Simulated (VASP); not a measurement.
# TaRu (Cmmm) in VASP: notebook, part 2 of 2

VASP 6.6.1.

## (3) Single point, PBEsol (strain +0.000 along x and y, -0.080 along z)

Input file INCAR:

```
SYSTEM = TaRu
ALGO = Fast ; EDIFF = 1E-7
ENCUT = 520 ; GGA = PS
ISIF = 2 ; ISMEAR = 0
LASPH = .True. ; LCHARG = .False.
LREAL = .False. ; LWAVE = .False.
NBANDS = 20 ; NELM = 80
PREC = Accurate ; SIGMA = 0.15
```

Input file KPOINTS:

```
k-points
0
Gamma
  18 18 12
  0 0 0
```

Input file POSCAR:

```
TaRu
1.0
    1.6541220000     -2.3416130000      0.0000000000
    1.6541220000      2.3416130000      0.0000000000
    0.0000000000      0.0000000000      3.8294291600
Ta Ru
1 1
Direct
    0.5000000000      0.5000000000      0.5000000000
    0.0000000000      0.0000000000      0.0000000000
```

Potentials or basis: VASP PAW PBE potentials, release 64 (Ta_pv, Ru_pv).

The run is started by

```console
$ cat potpaw_PBE.64/Ta_pv/POTCAR potpaw_PBE.64/Ru_pv/POTCAR > POTCAR
$ mpirun -np 1 vasp_std > vasp.out
```

It took 7.4 min on 1 thread of Intel Xeon 8259CL, shared host; peak memory 0.46 GiB.

It converged, with:

* Free energy: -22.7879 eV
* Pressure: 18.0 GPa
* Band gap on the k mesh: zero (an odd number of electrons rules out a gap without spin polarisation)

Stress tensor (GPa, compression positive):
```
24.31  0.00  0.00
 0.00  1.88  0.00
 0.00  0.00 27.81
```

Levels at points of the mesh, in eV from the Fermi level:
| k point | band 10 | band 11 | band 12 | band 13 | band 14 | band 15 | band 16 | band 17 |
| --- | --- | --- | --- | --- | --- | --- | --- | --- |
| (0.00, 0.00, 0.00) | -3.65 | -2.13 | -0.62 | 0.06 | 1.69 | 3.58 | 3.91 | 4.15 |
| (0.50, 0.00, 0.00) | -3.00 | -1.85 | -1.69 | -1.02 | -0.25 | 2.70 | 3.42 | 3.59 |
| (0.50, 0.50, 0.00) | -5.05 | 0.23 | 0.81 | 2.35 | 3.81 | 4.64 | 6.52 | 6.67 |
| (0.00, 0.00, 0.50) | -1.63 | -1.57 | -1.30 | -0.95 | -0.93 | 0.70 | 2.04 | 2.31 |
| (0.50, 0.00, 0.50) | -3.56 | -0.72 | 1.00 | 1.01 | 1.40 | 2.33 | 3.57 | 4.39 |
| (0.50, 0.50, 0.50) | -3.39 | -2.32 | -1.09 | -0.18 | 0.93 | 2.18 | 6.26 | 7.70 |

Caveat: the cell differs from its parent crystal (strain +0.000 along x and y, -0.080 along z); the stress differs along the axes, from 2 to 28 GPa; the PAW data sets were made with another functional, which shifts forces and pressure a little; spin-orbit coupling is left out, which moves the levels of the heavy elements.

## (4) Single point, PBEsol (strain -0.040 along x and y, +0.000 along z)

Input file INCAR:

```
SYSTEM = TaRu
ALGO = Fast
EDIFF = 1E-6
ENCUT = 520
GGA = PS
ISIF = 2
ISMEAR = 0
LASPH = .TRUE.
LCHARG = .FALSE.
LREAL = .FALSE.
LWAVE = .FALSE.
NBANDS = 20
NELM = 60
PREC = Accurate
SIGMA = 0.15
```

Input file KPOINTS:

```
k-points
0
G
  18 18 12
  0 0 0
```

Input file POSCAR:

```
TaRu
1.0
    1.5879571200     -2.2479484800      0.0000000000
    1.5879571200      2.2479484800      0.0000000000
    0.0000000000      0.0000000000      4.1624230000
Ta Ru
1 1
Direct
    0.5000000000      0.5000000000      0.5000000000
    0.0000000000      0.0000000000      0.0000000000
```

The run is started by

```console
$ cat potpaw_PBE.64/Ta_pv/POTCAR potpaw_PBE.64/Ru_pv/POTCAR > POTCAR
$ mpirun -np 1 vasp_std > vasp.out
```

It took 7.3 min on 1 thread of Intel Xeon 8259CL, shared host; peak memory 0.46 GiB.

Results (log left out):

| Item | Value |
| --- | --- |
| Free energy | -22.8958 eV |
| Pressure | 12.4 GPa |
| Band gap on the k mesh | zero (an odd number of electrons rules out a gap without spin polarisation) |

Stress tensor (GPa, compression positive):
```
12.66  0.00  0.00
 0.00 13.81  0.00
 0.00  0.00 10.86
```

Levels at points of the mesh, in eV from the Fermi level:
```tsv
k point	band 8	band 9	band 10	band 11	band 12	band 13	band 14	band 15	band 16	band 17
(0.00, 0.00, 0.00)	-6.00	-4.03	-2.63	-1.72	-0.62	-0.25	0.78	2.31	3.77	4.26
(0.50, 0.00, 0.00)	-4.30	-3.50	-2.70	-2.34	-1.67	-0.72	0.19	3.23	4.18	4.62
(0.50, 0.50, 0.00)	-5.96	-5.79	-4.34	0.94	1.48	1.81	3.14	4.50	5.44	7.64
(0.00, 0.00, 0.50)	-5.68	-3.45	-2.21	-1.57	-0.99	-0.73	-0.40	-0.35	2.80	2.93
(0.50, 0.00, 0.50)	-5.80	-3.91	-3.40	-0.13	0.51	1.02	1.65	2.70	4.21	4.50
(0.50, 0.50, 0.50)	-4.23	-3.99	-3.27	-2.22	-1.23	0.23	1.52	1.75	7.54	7.62
```

Caveat: the cell differs from its parent crystal (strain -0.040 along x and y, +0.000 along z); the cell stands under pressure; the PAW data sets were made with another functional, which shifts forces and pressure a little; spin-orbit coupling is left out, which moves the levels of the heavy elements.

## (5) Single point, PBEsol (strain +0.000 along x and y, -0.040 along z)

Input file INCAR:

```
PREC = Accurate
ENCUT = 520
EDIFF = 1E-6
ISMEAR = 0
SIGMA = 0.15
LREAL = F
LASPH = T
NELM = 60
ALGO = Fast
ISIF = 2
LWAVE = F
LCHARG = F
GGA = PS
NBANDS = 20
```

Input file KPOINTS:

```
Automatic mesh
0
Gamma
  18 18 12
```

Input file POSCAR:

```
TaRu
1.0
    1.6541220000     -2.3416130000      0.0000000000
    1.6541220000      2.3416130000      0.0000000000
    0.0000000000      0.0000000000      3.9959260800
Ta Ru
1 1
Direct
    0.5000000000      0.5000000000      0.5000000000
    0.0000000000      0.0000000000      0.0000000000
```

Potentials or basis: VASP PAW PBE potentials, release 64 (Ta_pv, Ru_pv).

The run is started by

```console
$ cat potpaw_PBE.64/Ta_pv/POTCAR potpaw_PBE.64/Ru_pv/POTCAR > POTCAR
$ mpirun -np 1 vasp_std > vasp.out
```

OUTCAR:

```text
PREC = Accurate
   ENCUT = 520
   EDIFF = 1E-6
   ISMEAR = 0
   LREAL = F
   LASPH = T
   NELM = 60
   ISIF = 2
   GGA = PS

 ion  position               nearest neighbor table
   1  0.500  0.500  0.500-   2 2.59   2 2.59   2 2.59   2 2.59   2 3.08   2 3.08   2 3.08   2 3.08

   2  0.000  0.000  0.000-   1 2.59   1 2.59   1 2.59   1 2.59   1 3.08   1 3.08   1 3.08   1 3.08

  LATTYP: Found a base centered orthorhombic cell.
 ALAT       =     3.3082440000
 B/A-ratio  =     1.4156229105
 C/A-ratio  =     1.2078692140

  Lattice vectors:
[... 192 lines left out ...]
      3     -33.3065      2.00000
      4     -25.3342      2.00000
      5     -24.9332      2.00000
      6     -24.7843      2.00000
[... 541 lines left out ...]
     19      19.8969      0.00000
     20      20.1040      0.00000

 [... further k-points ...]
[... 5 lines left out ...]
  --------------------------------------------------------------------------------------
  -------------------------------------------------------------------------------------
  Total        1.1695116     -0.8541351      1.4757195      0.0000000      0.0000000      0.0000000
  in kB       60.5319979    -44.2086320     76.3808182      0.0000000      0.0000000      0.0000000
  external PRESSURE =      30.9013947 kB  Pullay stress =       0.0000000 kB

 VOLUME and BASIS-vectors are now :
 -----------------------------------------------------------------------------
  energy-cutoff  :      520.00
  volume of cell :       30.95
      direct lattice vectors                 reciprocal lattice vectors
     1.654122000 -2.341613000  0.000000000     0.302275165 -0.213528025  0.000000000
     1.654122000  2.341613000  0.000000000     0.302275165  0.213528025  0.000000000
     0.000000000  0.000000000  3.995926080     0.000000000  0.000000000  0.250254880

 POSITION                                       TOTAL-FORCE (eV/Angst)
 -----------------------------------------------------------------------------------
      1.65412      0.00000      1.99796         0.000000      0.000000      0.000000
      0.00000      0.00000      0.00000        -0.000000      0.000000      0.000000
 -----------------------------------------------------------------------------------
    total drift:                                0.000000     -0.000000      0.000000

  FREE ENERGIE OF THE ION-ELECTRON SYSTEM (eV)
  ---------------------------------------------------
  free  energy   TOTEN  =       -22.9281461153 eV

  energy  without entropy=      -22.9051179753  energy(sigma->0) =      -22.91663205
```

Run time: 7.1 min. Hardware: 1 thread of Intel Xeon 8259CL, shared host; peak memory 0.48 GiB.

Results:

| Quantity | Value |
| --- | --- |
| Free energy | -22.9281 eV |
| Pressure | 3.1 GPa |
| Band gap on the k mesh | zero (an odd number of electrons rules out a gap without spin polarisation) |

Caveat: the cell differs from its parent crystal (strain +0.000 along x and y, -0.040 along z); the stress differs along the axes, from -4 to 8 GPa; the PAW data sets were made with another functional, which shifts forces and pressure a little; spin-orbit coupling is left out, which moves the levels of the heavy elements.

## (6) Overview

```csv
cell,further INCAR settings,gap on the mesh (eV),pressure (GPa)
"a = 2.638, b = 2.638, c = 4.495 Å, angles 90.0, 90.0, 109.5°, 2 atoms",ALGO = Fast; EDIFF = 1e-06; NBANDS = 20,none,14.1
"a = 2.867, b = 2.867, c = 3.829 Å, angles 90.0, 90.0, 109.5°, 2 atoms",ALGO = Fast; EDIFF = 1e-07; NBANDS = 20,none,18.0
"a = 2.752, b = 2.752, c = 4.162 Å, angles 90.0, 90.0, 109.5°, 2 atoms",ALGO = Fast; EDIFF = 1e-06; NBANDS = 20,none,12.4
"a = 2.867, b = 2.867, c = 3.996 Å, angles 90.0, 90.0, 109.5°, 2 atoms",ALGO = Fast; EDIFF = 1e-06; NBANDS = 20,none,3.1
```

Alike in all rows: task single point; level PBEsol; potentials or basis VASP PAW PBE potentials, release 64 (Ta_pv, Ru_pv); no spin polarisation; k mesh 18 × 18 × 12; cutoff (eV) 520; smearing gaussian 0.15 eV.

Caveats: the PAW data sets were made with another functional, which shifts forces and pressure a little; spin-orbit coupling is left out, which moves the levels of the heavy elements; the stress differs along the axes, from -4 to 31 GPa (at least some runs); the stress differs along the axes, from 2 to 28 GPa (at least some runs); the cell stands under pressure (at least some runs); the stress differs along the axes, from -4 to 8 GPa (at least some runs).

Total energies depend on the potentials used, so only differences within one code and one set of settings carry meaning.
